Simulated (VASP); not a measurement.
# CaGe2Pd2 (I4/mmm) in VASP: single point with PBEsol

Aim: the single point of CaGe2Pd2 with PBEsol.

All numbers are computed with VASP 6.6.1; they aren't measurements. Logs are shortened: lines on timing, memory, paths and dates and some standing lists are left out, and cuts for length are marked.

### 1 The cell of the first run

It takes space group I4/mmm (No. 139, tetragonal). The conventional cell has a = 4.322 Å, b = 4.322 Å, c = 9.967 Å, α = 90.00°, β = 90.00°, γ = 90.00°. Within 4.4 Å of Ca (site symmetry 4/mmm) lie 8 Pd at 3.30 Å and 10 Ge at 3.30 to 3.73 Å and 4 Ca at 4.32 Å. Ge (site symmetry 4mm) has 4 Pd at 2.49 Å and 1 Ge at 2.50 Å and 4 Ca at 3.30 Å within 3.4 Å. Within 3.3 Å of Pd (site symmetry -4m2) lie 4 Ge at 2.49 Å and 4 Pd at 3.06 Å and 4 Ca at 3.30 Å.

### 2 Single point, PBEsol

The input, INCAR:

```
SYSTEM = CaGe2Pd2
PREC = Accurate
ENCUT = 520
EDIFF = 1E-7
ISMEAR = 0
SIGMA = 0.1
LREAL = .False.
LASPH = .True.
NELM = 100
ALGO = Normal
ISIF = 2
LWAVE = .False.
LCHARG = .False.
GGA = PS
NBANDS = 37
```

The input, KPOINTS:

```
Automatic mesh
0
Gamma
  12 12 12
  0 0 0
```

The input, POSCAR:

```
CaGe2Pd2
1.0
   -2.1608000000      2.1608000000      4.9837500000
    2.1608000000     -2.1608000000      4.9837500000
    2.1608000000      2.1608000000     -4.9837500000
Ca Ge Pd
1 2 2
Direct
    0.0000000000      0.0000000000      0.0000000000
    0.3743458218      0.3743458218      0.0000000000
    0.6256541782      0.6256541782      0.0000000000
    0.7500000000      0.2500000000      0.5000000000
    0.2500000000      0.7500000000      0.5000000000
```

Potentials or basis: VASP PAW PBE potentials, release 64 (Ca_sv, Ge_d, Pd).

Command:

```bash
> cat potpaw_PBE.64/Ca_sv/POTCAR potpaw_PBE.64/Ge_d/POTCAR potpaw_PBE.64/Pd/POTCAR > POTCAR
> mpirun -np 1 vasp_std > vasp.out
```

OUTCAR:

```text
SYSTEM = CaGe2Pd2
   PREC = Accurate
   ENCUT = 520
   EDIFF = 1E-7
   ISMEAR = 0
   LREAL = .False.
   LASPH = .True.
   NELM = 100
   ISIF = 2
   GGA = PS

 ion  position               nearest neighbor table
   1  0.000  0.000  0.000-   4 3.30   5 3.30   4 3.30   5 3.30   4 3.30   5 3.30   4 3.30   5 3.30

   2  0.374  0.374  0.000-   4 2.49   5 2.49   5 2.49   4 2.49   3 2.50
   3  0.626  0.626  0.000-   5 2.49   4 2.49   4 2.49   5 2.49   2 2.50
   4  0.750  0.250  0.500-   2 2.49   3 2.49   2 2.49   3 2.49   5 3.06   5 3.06   5 3.06   5 3.06
                             1 3.30   1 3.30   1 3.30   1 3.30
   5  0.250  0.750  0.500-   2 2.49   3 2.49   2 2.49   3 2.49   4 3.06   4 3.06   4 3.06   4 3.06
                             1 3.30   1 3.30   1 3.30   1 3.30

  LATTYP: Found a body centered tetragonal cell.
 ALAT       =     4.3216000000
 C/A-ratio  =     2.3064374306

  Lattice vectors:

 A1 = (  -2.1608000000,   2.1608000000,   4.9837500000)
 A2 = (   2.1608000000,  -2.1608000000,   4.9837500000)
 A3 = (   2.1608000000,   2.1608000000,  -4.9837500000)

Analysis of symmetry for initial positions (statically):
=====================================================================
 Subroutine PRICEL returns:
 Original cell was already a primitive cell.

 Routine SETGRP: Setting up the symmetry group for a
 body centered tetragonal supercell.

 Subroutine GETGRP returns: Found 16 space group operations
 (whereof 16 operations were pure point group operations)
 out of a pool of 16 trial point group operations.

The static configuration has the point symmetry D_4h.

Analysis of symmetry for dynamics (positions and initial velocities):
=====================================================================
 Subroutine PRICEL returns:
 Original cell was already a primitive cell.

 Routine SETGRP: Setting up the symmetry group for a
 body centered tetragonal supercell.

 Subroutine GETGRP returns: Found 16 space group operations
 (whereof 16 operations were pure point group operations)
 out of a pool of 16 trial point group operations.

The dynamic configuration has the point symmetry D_4h.

 Subroutine INISYM returns: Found 16 space group operations
 (whereof 16 operations are pure point group operations),
 and found     1 'primitive' translations

----------------------------------------------------------------------------------------

                                     Primitive cell

  volume of cell :      93.0776

  direct lattice vectors                    reciprocal lattice vectors
    -2.160800000  2.160800000  4.983750000     0.000000000  0.231395779  0.100326060
     2.160800000 -2.160800000  4.983750000     0.231395779  0.000000000  0.100326060
     2.160800000  2.160800000 -4.983750000     0.231395779  0.231395779  0.000000000

  length of vectors
     5.846013799  5.846013799  5.846013799     0.252208891  0.252208891  0.327243049

  position of ions in fractional coordinates (direct lattice)
     0.000000000  0.000000000  0.000000000
     0.374345822  0.374345822  0.000000000
     0.625654178  0.625654178  0.000000000
     0.750000000  0.250000000  0.500000000
     0.250000000  0.750000000  0.500000000

  ion indices of the primitive-cell ions
   primitive index   ion index
                 1           1
                 2           2
                 3           3
                 4           4
                 5           5

----------------------------------------------------------------------------------------

 KPOINTS: Automatic mesh

Automatic generation of k-mesh.
 Grid dimensions read from file:
 generate k-points for:   12   12   12

 Generating k-lattice:

  Cartesian coordinates                     Fractional coordinates (reciprocal lattice)
     0.000000000  0.019282982  0.008360505     0.083333333  0.000000000 -0.000000000
     0.019282982  0.000000000  0.008360505     0.000000000  0.083333333 -0.000000000
     0.019282982  0.019282982  0.000000000     0.000000000  0.000000000  0.083333333

  Length of vectors
     0.021017408  0.021017408  0.027270254

  Shift w.r.t. Gamma in fractional coordinates (k-lattice)
     0.000000000  0.000000000  0.000000000

 Subroutine IBZKPT returns following result:
 ===========================================

 Found    163 irreducible k-points:

 Following reciprocal coordinates:
            Coordinates               Weight
  0.000000  0.000000  0.000000      1.000000
  0.083333 -0.000000  0.000000      8.000000
  0.166667  0.000000 -0.000000      8.000000
  0.250000  0.000000  0.000000      8.000000
  0.333333 -0.000000  0.000000      8.000000
  0.416667 -0.000000  0.000000      8.000000
[... 16 lines left out ...]
  0.500000  0.166667  0.000000     16.000000
 -0.416667  0.166667 -0.000000     16.000000
 [... further k-points ...]
   k-points           NKPTS =    163   k-points in BZ     NKDIM =    163   number of bands    NBANDS=     37
   number of dos      NEDOS =    301   number of ions     NIONS =      5
   total plane-waves  NPLWV = 110592
   dimension x,y,z NGX =    48 NGY =   48 NGZ =   48
   dimension x,y,z NGXF=    96 NGYF=   96 NGZF=   96
   ions per type =               1   2   2
   NGX,Y,Z   is equivalent  to a cutoff of  13.65, 13.65, 13.65 a.u.
   NGXF,Y,Z  is equivalent  to a cutoff of  27.30, 27.30, 27.30 a.u.
 SYSTEM =  CaGe2Pd2
   PREC   = accura    normal or accurate (medium, high low for compatibility)
   ISTART =      0    job   : 0-new  1-cont  2-samecut
   ICHARG =      2    charge: 1-file 2-atom 10-const
   ISPIN  =      1    spin polarized calculation?
   LNONCOLLINEAR =      F non collinear calculations
   LSORBIT =      F    spin-orbit coupling
   LASPH  =      T    aspherical Exc in radial PAW
   ENCUT  =  520.0 eV  38.22 Ry    6.18 a.u.  10.87 10.87 10.87*2*pi/ulx,y,z
   NELM   =    100;   NELMIN=  2; NELMDL= -5     # of ELM steps
   EDIFF  = 0.1E-06   stopping-criterion for ELM
   LREAL  =      F    real-space projection
   EDIFFG = 0.1E-05   stopping-criterion for IOM
   NSW    =      0    number of steps for IOM
   IBRION =     -1    ionic relax: 0-MD 1-quasi-New 2-CG
   NFREE  =      0    steps in history (QN), initial steepest desc. (CG)
   ISIF   =      2    stress and relaxation
   ISYM   =      2    0-nonsym 1-usesym 2-fastsym
   POTIM  = 0.5000    time-step for ionic-motion
   TEBEG  =    0.0;   TEEND  =   0.0 temperature during run
   PSTRESS=    0.0 pullay stress
   NELECT =      58.0000    total number of electrons
   NUPDOWN=      -1.0000    fix difference up-down
   EMIN   =  10.00;   EMAX   =-10.00  energy-range for DOS
   EFERMI =   0.00;   METHOD = LEGACY
   ISMEAR =     0;   SIGMA  =   0.10  broadening in eV -4-tet -1-fermi 0-gaus
   EFERMI_NEDOS =   21; number of points for ismear=-14 and -15
   IALGO  =     38    algorithm
   IMIX   =      4    mixing-type and parameters
     AMIX     =   0.40;   BMIX     =  1.00
     AMIX_MAG =   1.60;   BMIX_MAG =  1.00
  volume/ion in A,a.u.               =      18.62       125.62
  Fermi-wavevector in a.u.,A,eV,Ry     =   1.398306  2.642416 26.602941  1.955261
  Thomas-Fermi vector in A             =   2.521477
   LORBIT       =      0    0 simple, 1 ext, 2 COOP (PROOUT), +10 PAW based schemes
   GGA     = PS    functional components
   LHFCALC =     F    Hartree Fock is set to
   AEXX    =    0.0000 exact exchange contribution
   IVDW    =     0    specifies the selected vdW correction
   LEPSILON=     F    determine dielectric tensor
   LRPA    =     F    only Hartree local field effects (RPA)
 non-spin polarized calculation
 Gauss-broadening in eV      SIGMA  =   0.10
  energy-cutoff  :      520.00
  volume of cell :       93.08
 maximum number of plane-waves:      2542
 NGX is ok and might be reduce to    48
   NGX = 21   NGY = 21   NGZ = 21

 number of electron      58.0000005 magnetization

 Free energy of the ion-electron system (eV)
  ---------------------------------------------------
  ext. energy  EPLUGINS =         0.00000000
  ---------------------------------------------------
  free energy    TOTEN  =       -27.63839355 eV

  energy without entropy =      -27.62470432  energy(sigma->0) =      -27.63154894

 E-fermi :   6.9168     XC(G=0): -11.4242

 val. band max:        6.9161438890   @ k =  -0.2500   0.3333   0.1667
 cond. band min:       6.9177364972   @ k =  -0.2500   0.5000   0.1667
 fundamental gap:      0.0015926082
 Fermi energy:         6.9167553549

 k-point     1 :       0.0000    0.0000    0.0000
  band No.  band energies     occupation
      1     -33.8094      2.00000
      2     -17.5772      2.00000
      3     -17.5062      2.00000
      4     -17.5062      2.00000
      5     -17.4530      2.00000
      6     -17.4459      2.00000
[... 29 lines left out ...]
     36      11.4024      0.00000
     37      11.6233      0.00000

 k-point     2 :       0.0833   -0.0000    0.0000
  band No.  band energies     occupation
      1     -33.8093      2.00000
      2     -17.5772      2.00000
      3     -17.5066      2.00000
      4     -17.5063      2.00000
      5     -17.4530      2.00000
      6     -17.4457      2.00000
[... 29 lines left out ...]
     36      11.4604      0.00000
     37      11.6200      0.00000

 k-point     3 :       0.1667    0.0000   -0.0000
  band No.  band energies     occupation
      1     -33.8090      2.00000
      2     -17.5773      2.00000
      3     -17.5075      2.00000
      4     -17.5065      2.00000
      5     -17.4530      2.00000
      6     -17.4452      2.00000
[... 29 lines left out ...]
     36      11.5621      0.00000
     37      12.0580      0.00000

 k-point     4 :       0.2500    0.0000    0.0000
  band No.  band energies     occupation
      1     -33.8086      2.00000
      2     -17.5775      2.00000
      3     -17.5087      2.00000
      4     -17.5067      2.00000
      5     -17.4530      2.00000
      6     -17.4446      2.00000
[... 29 lines left out ...]
     36      11.7533      0.00000
     37      11.8582      0.00000
[... 683 lines left out ...]
      1     -33.8077      2.00000
      2     -17.5777      2.00000
      3     -17.5113      2.00000
      4     -17.5084      2.00000
      5     -17.4527      2.00000
      6     -17.4430      2.00000
[... 29 lines left out ...]
     36      11.5828      0.00000
     37      12.3373      0.00000

 k-point    23 :       0.5000    0.1667    0.0000
  band No.  band energies     occupation
      1     -33.8076      2.00000
      2     -17.5777      2.00000
      3     -17.5115      2.00000
      4     -17.5083      2.00000
      5     -17.4525      2.00000
      6     -17.4430      2.00000
[... 29 lines left out ...]
     36      11.4658      0.00000
     37      12.3427      0.00000

 k-point    24 :      -0.4167    0.1667   -0.0000
  band No.  band energies     occupation
      1     -33.8077      2.00000
      2     -17.5776      2.00000
      3     -17.5111      2.00000
      4     -17.5081      2.00000
      5     -17.4524      2.00000
      6     -17.4433      2.00000
[... 29 lines left out ...]
     36      11.6341      0.00000
     37      12.2587      0.00000

 [... further k-points ...]
[... 5 lines left out ...]
  --------------------------------------------------------------------------------------
  -------------------------------------------------------------------------------------
  Total       -0.6553116     -0.6553116     -0.0649497      0.0000000      0.0000000      0.0000000
  in kB      -11.2801032    -11.2801032     -1.1180009      0.0000000      0.0000000      0.0000000
  external PRESSURE =      -7.8927357 kB  Pullay stress =       0.0000000 kB

 VOLUME and BASIS-vectors are now :
 -----------------------------------------------------------------------------
  energy-cutoff  :      520.00
  volume of cell :       93.08
      direct lattice vectors                 reciprocal lattice vectors
    -2.160800000  2.160800000  4.983750000     0.000000000  0.231395779  0.100326060
     2.160800000 -2.160800000  4.983750000     0.231395779  0.000000000  0.100326060
     2.160800000  2.160800000 -4.983750000     0.231395779  0.231395779  0.000000000

 POSITION                                       TOTAL-FORCE (eV/Angst)
 -----------------------------------------------------------------------------------
      0.00000      0.00000      0.00000         0.000000      0.000000     -0.000000
      0.00000      0.00000      3.73129         0.000000      0.000000      0.012573
      0.00000      0.00000      6.23621        -0.000000     -0.000000     -0.012573
      0.00000      2.16080      2.49187         0.000000      0.000000     -0.000000
      2.16080      0.00000      2.49187         0.000000      0.000000     -0.000000
 -----------------------------------------------------------------------------------
    total drift:                                0.000000      0.000000     -0.000000

  FREE ENERGIE OF THE ION-ELECTRON SYSTEM (eV)
  ---------------------------------------------------
  free  energy   TOTEN  =       -27.6383935476 eV

  energy  without entropy=      -27.6247043243  energy(sigma->0) =      -27.63154894
```

It took 13 min on 1 thread of Intel Xeon Platinum 8488C (Sapphire Rapids), shared host; peak memory 0.71 GiB.

What came out:

| Property | Result |
| --- | --- |
| Free energy | -27.6384 eV |
| Pressure | -0.8 GPa |
| Largest force | 0.013 eV/Å |
| Band gap on the k mesh | zero (bands 29 and 30 overlap by 2.04 eV) |

Forces in eV/Å, atoms in the order of the input:
```
Ca   0.000  0.000  0.000
Ge   0.000  0.000  0.013
Ge   0.000  0.000 -0.013
Pd   0.000  0.000  0.000
Pd   0.000  0.000  0.000
```

Stress tensor (GPa, compression positive):
```
-1.13  0.00  0.00
 0.00 -1.13  0.00
 0.00  0.00 -0.11
```

Levels at points of the mesh, in eV from the Fermi level:
```csv
k point,band 25,band 26,band 27,band 28,band 29,band 30,band 31,band 32,band 33,band 34
"(0.00, 0.00, 0.00)",-2.40,-1.93,-1.53,-0.77,-0.77,1.04,1.83,1.83,3.06,3.67
"(0.50, 0.00, 0.00)",-3.24,-3.22,-2.48,-1.40,0.33,1.83,2.41,2.68,3.27,3.52
"(0.50, 0.50, 0.00)",-2.81,-2.65,-2.63,-1.81,-0.97,-0.61,-0.33,2.98,3.97,4.37
"(0.50, 0.50, 0.50)",-2.40,-1.53,-1.17,-1.17,1.30,1.56,2.85,2.90,3.51,3.80
```

Caveat: the PAW data sets were made with another functional, which shifts forces and pressure a little.
